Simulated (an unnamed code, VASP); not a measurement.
# TiTe2: VASP beside the unnamed code, part 2 of 2

Wanted: the spread between two codes on one cell, functional and k mesh. Of the first pair: The structure shown is the start of the unnamed-code relaxation below; VASP solves that cell, so the two are compared at the walk's first step.

VASP 6.6.1 and the unnamed code.

So far: The structure; the unnamed code: relaxation, r2SCAN; VASP: single point, r2SCAN, start cell, pair 1.

## Step 3: VASP: single point, r2SCAN, start cell, pair 1 (continued)

Level of this step: r2SCAN, no spin polarisation; plane waves and PAW (Ti_sv, Te) (VASP).

Numbers of over 12 decimals in the logs are rounded to 6 here.

From OUTCAR (step 3):

```text
ion  position               nearest neighbor table
   1  0.000  0.000  0.000-   3 2.79   2 2.79   2 2.79   3 2.79   3 2.79   2 2.79
   2  0.667  0.333  0.246-   1 2.79   1 2.79   1 2.79
   3  0.333  0.667  0.754-   1 2.79   1 2.79   1 2.79

  LATTYP: Found a hexagonal cell.
 ALAT       =     3.8205010000
 C/A-ratio  =     1.8165324391

 Subroutine GETGRP returns: Found 12 space group operations
 (whereof 12 operations were pure point group operations)

The static configuration has the point symmetry D_3d.

 Found    192 irreducible k-points:

   k-points           NKPTS =    192   k-points in BZ     NKDIM =    192   number of bands    NBANDS=     18

   dimension x,y,z NGX =    28 NGY =   28 NGZ =   48
   dimension x,y,z NGXF=    56 NGYF=   56 NGZF=   96

   ENCUT  =  440.0 eV  32.34 Ry    5.69 a.u.   6.53  6.53 11.87*2*pi/ulx,y,z

   NELECT =      24.0000    total number of electrons

 k-points in reciprocal lattice and weights: Automatic mesh
   0.00000000  0.00000000  0.00000000       0.001
   0.06666667 -0.00000000  0.00000000       0.003
   0.13333333 -0.00000000  0.00000000       0.003
   0.20000000 -0.00000000  0.00000000       0.003
   0.26666667 -0.00000000  0.00000000       0.003
   0.33333333  0.00000000  0.00000000       0.003
   0.40000000  0.00000000  0.00000000       0.003
   0.46666667  0.00000000  0.00000000       0.003
   0.06666667  0.06666667  0.00000000       0.003
[...]
0.33333333  0.26666667  0.50000000       0.007
   0.33333333  0.33333333  0.50000000       0.001

 average (electrostatic) potential at core
       1 -80.6846       2 -93.1828       3 -93.1828

 E-fermi :   5.7907

 k-point     1 :       0.0000    0.0000    0.0000
  band No.  band energies     occupation
    ...
      6      -5.6496      2.00000
      7       0.7654      2.00000
      8       3.8441      2.00000
      9       3.8442      2.00000
     10       5.6196      2.00583
     11       6.1311     -0.03691
     12       6.1311     -0.03690
     13       6.2468     -0.00583
     14       6.6139     -0.00000
     15       6.6139     -0.00000
    ...

 k-point     2 :       0.0667   -0.0000    0.0000
  band No.  band energies     occupation
    ...
      7       0.8239      2.00000
      8       3.7052      2.00000
      9       3.8500      2.00000
     10       5.6448      1.93934
     11       5.7641      1.22289
     12       5.9116      0.15594
     13       6.2016     -0.01335
     14       6.7096     -0.00000
     15       6.7821     -0.00000
     16       8.6749     -0.00000
    ...

 k-point     3 :       0.1333   -0.0000    0.0000
  band No.  band energies     occupation
    ...
      8       3.3659      2.00000
      9       3.8629      2.00000
     10       4.8882      2.00000
     11       5.5541      2.07034
     12       5.6502      1.92132
     13       6.1483     -0.02976
     14       6.8148     -0.00000
     15       6.9802     -0.00000
     16       8.3432     -0.00000
     17       8.7561     -0.00000
    ...

  Total       -0.4813185     -0.4813185     -0.5522326     -0.0000001      0.0000000      0.0000000
  in kB       -8.7903949     -8.7903953    -10.0855093     -0.0000013      0.0000000      0.0000000
  external PRESSURE =      -9.2220999 kB  Pullay stress =       0.0000000 kB

  energy-cutoff  :      440.00
  volume of cell :       87.73
      direct lattice vectors                 reciprocal lattice vectors
     3.820501000  0.000000000  0.000000000     0.261745776  0.151118951  0.000000000
    -1.910250000  3.308651000  0.000000000     0.000000000  0.302237982  0.000000000
     0.000000000  0.000000000  6.940064000     0.000000000  0.000000000  0.144090890

 POSITION                                       TOTAL-FORCE (eV/Angst)
 -----------------------------------------------------------------------------------
      0.00000      0.00000      0.00000         0.000000     -0.000000      0.000000
      1.91025      1.10288      1.70717         0.000000      0.000000     -0.122861
     -0.00000      2.20577      5.23289        -0.000000     -0.000000      0.122861
 -----------------------------------------------------------------------------------
    total drift:                                0.000265     -0.000000      0.000000

  FREE ENERGIE OF THE ION-ELECTRON SYSTEM (eV)
  ---------------------------------------------------
  free  energy   TOTEN  =       -66.2833219010 eV

  energy  without entropy=      -66.2848563146  energy(sigma->0) =      -66.28383337

 total charge
# of ion       s       p       d       tot
------------------------------------------
    1        2.163   6.125   1.787  10.075
    2        1.386   2.047   0.034   3.467
    3        1.386   2.047   0.034   3.467
--------------------------------------------------
tot          4.935  10.219   1.854  17.008

[... 3 further parts left out ...]
```

The run ends at a pressure of -0.92 GPa, with forces up to 0.12 eV/Å.

## Step 4: Differences

Known differences besides the potentials themselves: VASP keeps PBE cores, the unnamed code makes them for the functional; the data sets hold 44 valence electrons in the unnamed code (on its PAW soft_1 files) and 24 in VASP; the cutoff is 500 eV in the unnamed code and 440 eV in VASP; in our runs with r2SCAN, forces from VASP's data set Ti_sv part from the unnamed code's all-electron ones, so neither program is the reference here. Total energies have different zeros and are not compared.

Forces (eV/Å; atoms numbered as in POSCAR):

| atom | unnamed code x, y, z | VASP x, y, z |
| --- | --- | --- |
| Ti1 | 0.000, 0.000, 0.000 | 0.000, 0.000, 0.000 |
| Te2 | 0.000, 0.000, -0.138 | 0.000, 0.000, -0.123 |
| Te3 | 0.000, 0.000, 0.138 | 0.000, 0.000, 0.123 |

The forces differ by 7.0 meV/Å r.m.s., which is 12.0 % of the r.m.s. force of 0.058 eV/Å (both taken over all components).

## Step 5: unnamed code: relaxation, r2SCAN

This run makes the geometry at which the two programs are then compared.

The structure compared here is the end of the unnamed-code relaxation.

This is the run of step 2 again, met here at its other cell.

## Step 6: VASP: single point, r2SCAN, cell relaxed in part, pair 2

The same cell, functional, mesh and smearing now go to VASP, with its own data sets.

INCAR reads:

```
SYSTEM = TiTe2
PREC = Accurate
ENCUT = 550
EDIFF = 1E-06
NELM = 120
ISMEAR = 1
SIGMA = 0.2
LREAL = .FALSE.
ALGO = Normal
METAGGA = R2SCAN
LASPH = .TRUE.
NBANDS = 18
LORBIT = 11
LWAVE = .FALSE.
LCHARG = .FALSE.
ISIF = 2
GGA_COMPAT = .FALSE.
LMIXTAU = .TRUE.
KPAR = 2
```

POSCAR reads:

```
TiTe2
1.0
    3.8063358324      0.0000000000      0.0000000000
   -1.9031679162      3.2963835262      0.0000000000
    0.0000000000      0.0000000000      6.9918142834
Ti Te
1 2
Direct
    0.0000000000      0.0000000000      0.0000000000
    0.6666666667      0.3333333333      0.2430095830
    0.3333333333      0.6666666667      0.7569904170
```

KPOINTS reads:

```
Automatic mesh
0
Gamma
15 15 8
0 0 0
```

Potentials, in the order of the species: Ti_sv and Te (PBE family, release 64).

The run is started by

```
> mpirun -np 2 vasp_std
```

The log of the run:

```text
[banner, memory and clock lines left out]
running    2 mpi-ranks, on    1 nodes
[...]
[... a notice as in an earlier step ...]

 LDA part: xc-table for (None), standard interpolation
 POSCAR, INCAR and KPOINTS ok, starting setup
[...]
entering main loop
       N       E                     dE             d eps       ncg     rms          rms(c)
DAV:   1     0.133839324416E+03    0.13384E+03   -0.11359E+04  6912   0.130E+03
DAV:   2    -0.548726400353E+02   -0.18871E+03   -0.18465E+03  7336   0.318E+02
DAV:   3    -0.726345239475E+02   -0.17762E+02   -0.17389E+02 11164   0.901E+01
DAV:   4    -0.732978475175E+02   -0.66332E+00   -0.66038E+00  9054   0.164E+01
[...]
DAV:  18    -0.662897389754E+02   -0.35945E-05   -0.12219E-05  7724   0.302E-02    0.633E-03
DAV:  19    -0.662897377839E+02    0.11915E-05   -0.48363E-07  4234   0.713E-03    0.459E-03
DAV:  20    -0.662897383872E+02   -0.60334E-06   -0.19200E-07  4088   0.387E-03
   1 F= -.66289738E+02 E0= -.66290261E+02  d E =0.156688E-02
```

Parts of OUTCAR (step 6):

```text
  Total       -0.0608871     -0.0608871     -0.0807447      0.0000000      0.0000000      0.0000000
  in kB       -1.1119915     -1.1119915     -1.4746540      0.0000000      0.0000000      0.0000000
  external PRESSURE =      -1.2328790 kB  Pullay stress =       0.0000000 kB

 POSITION                                       TOTAL-FORCE (eV/Angst)
 -----------------------------------------------------------------------------------
      0.00000      0.00000      0.00000         0.000000      0.000000      0.000000
      1.90317      1.09879      1.69908         0.000000      0.000000      0.012911
     -0.00000      2.19759      5.29274        -0.000000      0.000000     -0.012911
 -----------------------------------------------------------------------------------
    total drift:                               -0.000000     -0.000000     -0.000000

  FREE ENERGIE OF THE ION-ELECTRON SYSTEM (eV)
  ---------------------------------------------------
  free  energy   TOTEN  =       -66.2897383872 eV

  energy  without entropy=      -66.2913052641  energy(sigma->0) =      -66.29026068

[... 1 part as in an earlier step ...]

[... 2 further parts left out ...]
[key lines of the parts left out:]
E-fermi :   5.7840
```

The run ends at a pressure of -0.12 GPa, with forces up to 0.013 eV/Å.

## Step 7: Differences

What differs besides the data sets and the points named for the pairs above, as far as they apply: the data sets hold 44 valence electrons in the unnamed code (on its PAW soft_1 files) and 24 in VASP; the cutoff is 500 eV in the unnamed code and 550 eV in VASP; the unnamed code's pressure holds a Pulay correction, VASP's none. Total energies have different zeros and are not compared.

Both answers:

| quantity | unnamed code | VASP | difference |
| --- | --- | --- | --- |
| pressure (GPa) | -0.21 | -0.12 | -0.09 |

The largest component of a force difference here is 14 meV/Å.

## Step 8: What came out

| Item | Value |
| --- | --- |
| r.m.s. force difference (single point, r2SCAN, start cell, pair 1) | 7.0 meV/Å |
| difference in pressure (single point, r2SCAN, cell relaxed in part, pair 2) | -0.085 GPa |
| r.m.s. force difference (single point, r2SCAN, cell relaxed in part, pair 2) | 6.6 meV/Å |

**Reading.** The r.m.s. force difference is 7.0 meV/Å (single point, r2SCAN, start cell, pair 1), within the 12 meV/Å picked in this series as the mark of a large difference. The data sets hold unlike numbers of valence electrons (44 in the unnamed code and 24 in VASP), so part of the differences may come from the potentials. How closely two codes agree says nothing of how well the functional describes the real material.

[Lines on the potential files, build, host, timing and source positions are cut from VASP's logs without a mark.]

[Logs are printed without paths, hosts, clocks, repeated set-up lines and the standing remarks that a program may print on its own settings, such as how far it seeks lower states.]

[Hosts, paths, dates, database ids (printed as entryN), source tags and the programs' standing remarks are cut or masked in the printed files.]

[VASP runs that did not converge can be left out without a line of their own.]
